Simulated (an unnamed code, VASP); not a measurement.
# TiClO: VASP beside the unnamed code

Aim: how closely do two programs agree when they are given the same cell, functional and k mesh? The cell is taken from a series of runs on this material, whose earlier steps may have relaxed, scaled, displaced or heated it; both programs get it as it stands.

Calculated with the unnamed code; plane waves, with VASP 6.6.1 beside it; HSE06.

In doubt: where a d or f shell is part filled, a hybrid can land on a higher state, so the values of those runs are not to be relied on.

## 1. The structure

Symmetry: Pmmn, No. 59, orthorhombic system. Conventional cell: a = 3.380 Å, b = 3.790 Å, c = 8.030 Å, α = 90.00°, β = 90.00°, γ = 90.00°. Ti has 4 O at 1.95 to 2.26 Å and 2 Cl at 2.32 Å nearest. Nearest to Cl lie 2 Ti at 2.32 Å. Nearest to O lie 4 Ti at 1.95 to 2.26 Å. Farther neighbours and most contacts between anions are not listed.

## 2. The unnamed code: single point, HSE06

The unnamed code runs on its default PAW (the set named soft_2) files.

A single point takes one fixed geometry, so differences don't come from the geometry; what else differs is listed under the comparison.

input.yaml

```yaml
crystal:
  lattice:
    - [3.38, 0.0, 0.0]
    - [0.0, 3.79, 0.0]
    - [0.0, 0.0, 8.03]
  atoms:
    - { symbol: Ti, position: [0.5, 0.0, 0.878], spin: 1.0 }
    - { symbol: Ti, position: [0.0, 0.5, 0.122], spin: 1.0 }
    - { symbol: Cl, position: [0.0, 0.0, 0.68] }
    - { symbol: Cl, position: [0.5, 0.5, 0.32] }
    - { symbol: O, position: [0.0, 0.0, 0.065] }
    - { symbol: O, position: [0.5, 0.5, 0.935] }
magnetization:
  spin_polarized: true
kpoints:
  mp_grid: { grid: [4, 3, 2] }
scf:
  lower_state_search: "off"
  occupations: { method: fermi_dirac, width: 0.01 }
hamiltonian:
  xc: hse06
output:
  efg:
    contact_densities: true
    quadrupole_moments_barn: { Ti: 0.302, Cl: -0.08112, O: -0.02558 }
  forces: true
```

Command:

```console
dft run input.yaml --threads 4 --pin off --max-ram 9216MiB --backend cpu --events-out ev --progress --plain --runs-dir out
```

Numbers of over 12 decimals in the logs are rounded to 6 here.

Log:

```text
Engine: dft, x86_64-unknown-linux-gnu
Pseudopotentials: kind: paw
Pseudopotential: Ti, paw, valence charge 12, recommended cutoff 420 eV (normal), Ti.paw
Pseudopotential: Cl, paw, valence charge 7, recommended cutoff 420 eV (normal), Cl.paw
Pseudopotential: O, paw, valence charge 6, recommended cutoff 420 eV (normal), O.paw
Functional definition: HSE06
  parameter a = 0.25
  parameter omega = 0.11/bohr
  exchange = pbe_x - a*pbe_x_sr(omega) + a*exact_x_sr(omega)
  correlation = pbe_c
Crystal: 6 atoms, lattice volume = 102.866 Å³
Basis set: ecut = 420 eV, 2029 PW (Γ), exchange–correlation on 48×54×108 points (8 copies of the dense FFT grid, shifted against one another)
Bands: 32, of which v1, the nominal top of the filled ones, is band 25 counted from 1 (24 counted from 0)
Symmetry: 8 space group operations
Space group: Pmmn (ITA 59), of the structure as read, at distance tolerance 4.7e-5 Å
Magnetic group: BNS 59.405 (UNI 503), of the structure as read, at distance tolerance 4.7e-5 Å
k-points: 12 of 24
Non-local potential: Ti, projectors of the file, l = 0: 3, l = 1: 2, l = 2: 3, l = 3: 1
Non-local potential: Cl, projectors of the file, l = 0: 2, l = 1: 2, l = 2: 2
Non-local potential: O, projectors of the file, l = 0: 2, l = 1: 2, l = 2: 1
PAW form: soft (Blöchl's): semilocal exchange-correlation on the pseudo side does not see the compensation charge
PAW frozen core: Ti, regenerated for the run's functional, and the local potential with it (the file was generated under x = pbe(κ = 0.804, μ = 0.219515), c = pbe(β = 0.066725))
PAW frozen core: Cl, regenerated for the run's functional, and the local potential with it (the file was generated under x = pbe(κ = 0.804, μ = 0.219515), c = pbe(β = 0.066725))
PAW frozen core: O, regenerated for the run's functional, and the local potential with it (the file was generated under x = pbe(κ = 0.804, μ = 0.219515), c = pbe(β = 0.066725))
PAW one-centre angular grid: Ti, 590 points (default); XC on 64 Gauss nodes
PAW one-centre angular grid: Cl, 110 points (default); XC on 64 Gauss nodes
PAW one-centre angular grid: O, 110 points (default); XC on 96 Gauss nodes
Initial density: superposition of atomic densities (chi_scale 0.1, normalization cell, long waves kept (reshape's long-wave potential 0.46 eV rms))
Starting moments: Σ|m| = 2 μB on 2 of 6 sites
Initial wavefunctions: pseudopotential atomic-orbital guess
Functional: x = pbe(κ = 0.804, μ = 0.219515), c = pbe(β = 0.066725), warm-up for x = pbe(κ = 0.804, μ = 0.219515) + 0.25 (exact − pbe) at short range (hse, ω = 0.207870 Å⁻¹), c = pbe(β = 0.066725); HSE06 as pw.x's `hse` composes it (authors' and Libxc's form: `xc: wpbeh`)
SCF iter   1: F=—  HF=-8308.669002 eV  |F-HF|=—  |Δ(HF+E_count)|=         —  Δρ=8.11e-2 (↑8.11e-2 ↓7.53e-2)  dr2=8.26e1  dr2_m=8.54e-2  M=1.833 μB ∫|m|=2.401 μB  β_m=1.00  ethr=1.00e-1  ⟨swp⟩=3.0  Hψ=2129  notcnv=0
preconditioner: auto → Kerker (q_TF=auto, 2.419 Å⁻¹)  [metal: Δε(μ)=0.029 eV  Ē_g=7.878 eV  σ=0.010 eV  W_gap=0.50  n_scr=22 (ndim 8)  ℏωp=21.3 eV  f_vac=0.078  D(μ)=8.70/eV (n_scr^D=102)]
spin=Collinear: Kerker preconditioning applied to the charge; magnetization (m = ρ↑ − ρ↓) channel mixes plain (no charge-response kernel on spin).
SCF iter   2: F=—  HF=-8303.089239 eV  |F-HF|=—  |Δ(HF+E_count)|=    5.58e0  Δρ=2.42e-2 (↑2.42e-2 ↓2.23e-2)  dr2=1.07e1  dr2_m=3.74e-2  M=1.981 μB ∫|m|=2.172 μB  β_m=0.30  ethr=1.00e-1  ⟨swp⟩=2.5  Hψ=1552  notcnv=0
SCF iter   3: F=—  HF=-8302.698996 eV  |F-HF|=—  |Δ(HF+E_count)|=   3.90e-1  Δρ=1.84e-2 (↑1.84e-2 ↓1.38e-2)  dr2=4.50e0  dr2_m=4.14e-2  M=1.999 μB ∫|m|=2.112 μB  β_m=0.30  ethr=2.15e-2  ⟨swp⟩=3.7  Hψ=1682  notcnv=0  defer=2
SCF iter   4: F=—  HF=-8302.087928 eV  |F-HF|=—  |Δ(HF+E_count)|=   6.11e-1  Δρ=1.29e-2 (↑1.29e-2 ↓1.01e-2)  dr2=1.41e0  dr2_m=3.40e-2  M=2.000 μB ∫|m|=2.115 μB  β_m=0.30  ethr=9.00e-3  ⟨swp⟩=3.3  Hψ=1681  notcnv=0  defer=1
SCF iter   5: F=—  HF=-8301.809427 eV  |F-HF|=—  |Δ(HF+E_count)|=   2.79e-1  Δρ=7.93e-3 (↑7.91e-3 ↓7.93e-3)  dr2=3.94e-1  dr2_m=2.14e-2  M=2.000 μB ∫|m|=2.108 μB  β_m=0.30  ethr=2.83e-3  ⟨swp⟩=3.3  Hψ=1757  notcnv=0  defer=2
SCF iter   6: F=—  HF=-8301.769765 eV  |F-HF|=—  |Δ(HF+E_count)|=   3.97e-2  Δρ=7.34e-3 (↑6.64e-3 ↓7.34e-3)  dr2=2.02e-1  dr2_m=1.35e-2  M=2.000 μB ∫|m|=2.106 μB  β_m=0.30  ethr=7.89e-4  ⟨swp⟩=3.3  Hψ=1609  notcnv=0  defer=4
SCF iter   7: F=—  HF=-8301.788722 eV  |F-HF|=—  |Δ(HF+E_count)|=   1.90e-2  Δρ=4.58e-3 (↑3.59e-3 ↓4.58e-3)  dr2=3.84e-2  dr2_m=8.33e-3  M=2.000 μB ∫|m|=2.109 μB  β_m=0.30  ethr=4.05e-4  ⟨swp⟩=4.3  Hψ=2046  notcnv=0  defer=10
SCF iter   8: F=—  HF=-8301.804729 eV  |F-HF|=—  |Δ(HF+E_count)|=   1.60e-2  Δρ=3.05e-3 (↑3.05e-3 ↓2.94e-3)  dr2=2.01e-2  dr2_m=5.50e-3  M=2.000 μB ∫|m|=2.108 μB  β_m=0.30  ethr=7.68e-5  ⟨swp⟩=3.5  Hψ=1652  notcnv=0  defer=8
[...]
SCF iter   2: F=—  HF=-8302.974645 eV  |F-HF|=—  |Δ(HF+E_count)|=   1.62e-8  Δρ=8.78e-6 (↑8.78e-6 ↓6.01e-6)  dr2=6.54e-8  dr2_m=4.15e-8  M=2.000 μB ∫|m|=2.147 μB  β_m=0.52  ethr=5.29e-10  ⟨swp⟩=3.3  Hψ=1689  notcnv=0
SCF iter   3: F=—  HF=-8302.974645 eV  |F-HF|=—  |Δ(HF+E_count)|=   2.35e-8  Δρ=3.88e-6 (↑3.88e-6 ↓2.89e-6)  dr2=5.41e-8  dr2_m=9.02e-9  M=2.000 μB ∫|m|=2.147 μB  β_m=0.70  ethr=3.26e-11  ⟨swp⟩=3.6  Hψ=1789  notcnv=0
[...]
SCF iter  12: F=-8302.974646 eV  HF=-8302.974646 eV  |F-HF|=2.36e-11  |Δ(HF+E_count)|=  9.64e-11  Δρ=1.40e-7 (↑1.40e-7 ↓8.91e-8)  dr2=3.25e-11  dr2_m=1.04e-11  M=2.000 μB ∫|m|=2.148 μB  ethr=1.13e-12 (applied; sched 1.00e-12)  ⟨swp⟩=4.6  Hψ=1962  notcnv=0
SCF 6 converged in 12 iterations: F = -8302.974646 eV  dr2 = 3.25e-11
  Residual-converged pass: ⟨swp⟩=2.8  Hψ=1405  notcnv=0  max |occ|·‖R‖ = 2.7e-7 eV (tolerance 2.7e-7 eV)  dr2=3.26e-11  dr2_m=1.09e-11  dr2_onsite=4.22e-12  max |Δocc| = 0.0e0
hybrid outer 5: dexx = +1.766e-6 eV, tail = 1.61e-8 eV, magnetization grown 1.0147 times (not accepted), Δε = 1.33e-3 eV (about 9.13e-5 eV left of the loop's levels), ΔF = 4.12e-3 eV/Å (tail 3.74e-4)
Exchange kernel: α = 0.2500, screened, ω = 0.2079 Å⁻¹, Wigner–Seitz truncation, v(0) = 1001.1220 eV·Å³, q-mesh 4×3×2, nearest image of the exchange supercell L = 11.37 Å, pair-density grid 18×18×40, without the augmentation charges, whose exchange is taken in its separable form by FFT convolution over the k-point mesh (sized by the pseudopotential files, 25×25×54 at the most), smooth part of the exact exchange by density-matrix convolution
Frozen-core exchange: fock
SCF iter   1: F=—  HF=-8302.974646 eV  |F-HF|=—  |Δ(HF+E_count)|=         —  Δρ=3.50e-7 (↑3.50e-7 ↓2.07e-7)  dr2=5.22e-11  dr2_m=6.44e-11  M=2.000 μB ∫|m|=2.148 μB  β_m=0.30  ethr=3.76e-11  ⟨swp⟩=10.3  Hψ=2329  notcnv=0
SCF iter   2: F=-8302.974646 eV  HF=-8302.974646 eV  |F-HF|=2.36e-11  |Δ(HF+E_count)|=  1.27e-10  Δρ=2.89e-7 (↑2.89e-7 ↓2.08e-7)  dr2=8.29e-12  dr2_m=5.33e-11  M=2.000 μB ∫|m|=2.148 μB  ethr=1.00e-12  ⟨swp⟩=4.0  Hψ=1540  notcnv=0
SCF 7 converged in 2 iterations: F = -8302.974646 eV  dr2 = 8.29e-12
  Residual-converged pass: ⟨swp⟩=3.0  Hψ=1472  notcnv=0  max |occ|·‖R‖ = 2.7e-7 eV (tolerance 2.7e-7 eV)  dr2=8.45e-12  dr2_m=5.47e-11  dr2_onsite=1.72e-11  max |Δocc| = 0.0e0
hybrid outer 6: dexx = +1.434e-10 eV, tail = 2.22e-10 eV, Δε = 2.08e-5 eV (about 1.17e-5 eV left of the loop's levels), ΔF = 6.91e-5 eV/Å (tail 7.44e-5)
this state was not tested for a lower state beside it, because the functional holds exact exchange (a hybrid, or Hartree-Fock), whose exchange loop this test does not read (fock_operator); the stability check (scf.self_checks: high) cannot read this state: a pseudopotential is PAW: the check reads norm-conserving sets alone
hybrid SCF converged: 6 outer / 45 inner (+19 warm-up), last move |dexx| = 1.43e-10 eV, tail = 2.22e-10 eV
Magnetization: 2.0000 μB (26.0000 up, 24.0000 down)
Absolute magnetization: 2.1233 μB (∫|ρ↑−ρ↓|, with the PAW one-centre terms)
Spin contamination: 0.0055 ħ² per cell (⟨S²⟩ above its minimum at these occupations)
Per-site moments (μB) at R_I (Å): [(0.686734, 0.804166), (0.686734, 0.804166), (0.00833155, 0.957143), (0.00833155, 0.957143), (-0.011732, 0.804166), (-0.011732, 0.804166)]
Free energy (F): -8302.974646 eV
Frozen-core exchange: fock
Harris-Foulkes:  -8302.974646 eV  (|F-HF|=2.36e-11)
Internal energy: -8302.974646 eV  (E = F + TS)
E sigma→0 (E₀):  -8302.974646 eV
Fermi energy:    7.544564 eV
--- Per-component energies (eV) ---
  E_band       = -625.986925
  E_kinetic    = 1223.041810
  E_local      = -5438.855367  (includes V_loc(G=0)·N_el)
  E_nonlocal   = 163.278363
  E_hartree    = 2305.153575
  E_xc         = -449.390231
  E_vxc        = -541.534257  (∫ρ·V_xc dr)
  E_exx        = -151.012463  (= α·E_x^exact, valence–valence)
  E_paw        = -3689.469643  (= ΣΔE_a)
  E_vpaw       = -340.204983  (= ΣTr[D̂ρ^β])
  E_aug_tail   = 0.005365  (compensation charges beyond the density's cutoff)
  E_ewald      = -2265.106559
  E_core_change = -0.619496  (= ΣΔE_core)
  E_smearing   = -0.000000  (= −TS)
  E_closure    = -0.000000  (closes the sum)
  Σ components = -8302.974646   (vs F -8302.974646, Δ=0.00e0)
--- Forces (eV/Å), atoms counted from 1 ---
  atom   1  Ti     0.00000000     0.00000000     1.48459980
  atom   2  Ti     0.00000000     0.00000000    -1.48459980
  atom   3  Cl     0.00000000     0.00000000    -1.10900875
  atom   4  Cl     0.00000000     0.00000000     1.10900875
  atom   5  O      0.00000000     0.00000000    -0.52502735
  atom   6  O      0.00000000     0.00000000     0.52502735
  max |Σ_I F_I| component: 0.00e0 eV/Å
--- PAW observables at the nuclei: V_zz in 10²¹ V/m², potentials from the cell's mean, atoms counted from 1 ---
  atom   1  Ti V_zz =    +1.369421   η = 0.3512   by run symmetry: allowed   C_q = +10.0000 MHz
            electrostatic potential = -2523.800308 V   contact ρ = 56726.572491 e/Å³   contact ρ_s (e/Å³): all electrons -0.822709, valence +0.955325
  atom   2  Ti V_zz =    +1.369421   η = 0.3512   by run symmetry: allowed   C_q = +10.0000 MHz
            electrostatic potential = -2523.800308 V   contact ρ = 56726.572491 e/Å³   contact ρ_s (e/Å³): all electrons -0.822709, valence +0.955325
  atom   3  Cl V_zz =    -3.748468   η = 0.9552   by run symmetry: allowed   C_q = +7.3525 MHz
            electrostatic potential = -1775.486124 V   contact ρ = 24068.293295 e/Å³   contact ρ_s (e/Å³): all electrons -0.050668, valence -0.046191
  atom   4  Cl V_zz =    -3.748468   η = 0.9552   by run symmetry: allowed   C_q = +7.3525 MHz
            electrostatic potential = -1775.486124 V   contact ρ = 24068.293295 e/Å³   contact ρ_s (e/Å³): all electrons -0.050668, valence -0.046191
  atom   5  O  V_zz =    -1.040730   η = 0.3536   by run symmetry: allowed   C_q = +0.6437 MHz
            electrostatic potential = -620.921949 V   contact ρ = 2152.627289 e/Å³   contact ρ_s (e/Å³): all electrons -0.075426, valence -0.094252
  atom   6  O  V_zz =    -1.040730   η = 0.3536   by run symmetry: allowed   C_q = +0.6437 MHz
            electrostatic potential = -620.921949 V   contact ρ = 2152.627289 e/Å³   contact ρ_s (e/Å³): all electrons -0.075426, valence -0.094252
--- Band table (eV; the first three rows and the last of 24) ---
  k-point 0 ↑: bands = [... 21 lower, 2.8661, 3.0648, 3.4715, 5.6341, 5.7635, 8.6098, 9.5736]
  k-point 1 ↑: bands = [... 21 lower, 2.7405, 2.8939, 3.4299, 5.6131, 5.8245, 8.6104, 9.5729]
  k-point 2 ↑: bands = [... 21 lower, 2.5526, 2.7844, 3.1179, 5.6457, 5.6602, 9.8801, 9.8885]
  k-point 11 ↓: bands = [... 21 lower, 2.1256, 2.9368, 2.9368, 9.6990, 9.6990, 10.3886, 10.3886]
  guard bands above this table: 4 of the run's 32 bands. The solve was not asked for them (output.publish_guard_bands: true or output.eigenvalues: true publishes all)
```

Run time: 55 s. Hardware: 4 threads of Intel Xeon Platinum 8488C (Sapphire Rapids), shared host; peak memory 1.3 GiB.

The column dr2 measures how far the density is from self-consistency, as an energy; F and HF (Harris–Foulkes) agree once it is small.

[end of part 1 of 2]

[Lines on the potential files, build, host, timing and source positions are cut from VASP's logs without a mark.]

[Logs are printed without paths, hosts, clocks, repeated set-up lines and the standing remarks that a program may print on its own settings, such as how far it seeks lower states.]

[Hosts, paths, dates, database ids (printed as entryN), source tags and the programs' standing remarks are cut or masked in the printed files.]

[VASP runs that did not converge can be left out without a line of their own.]
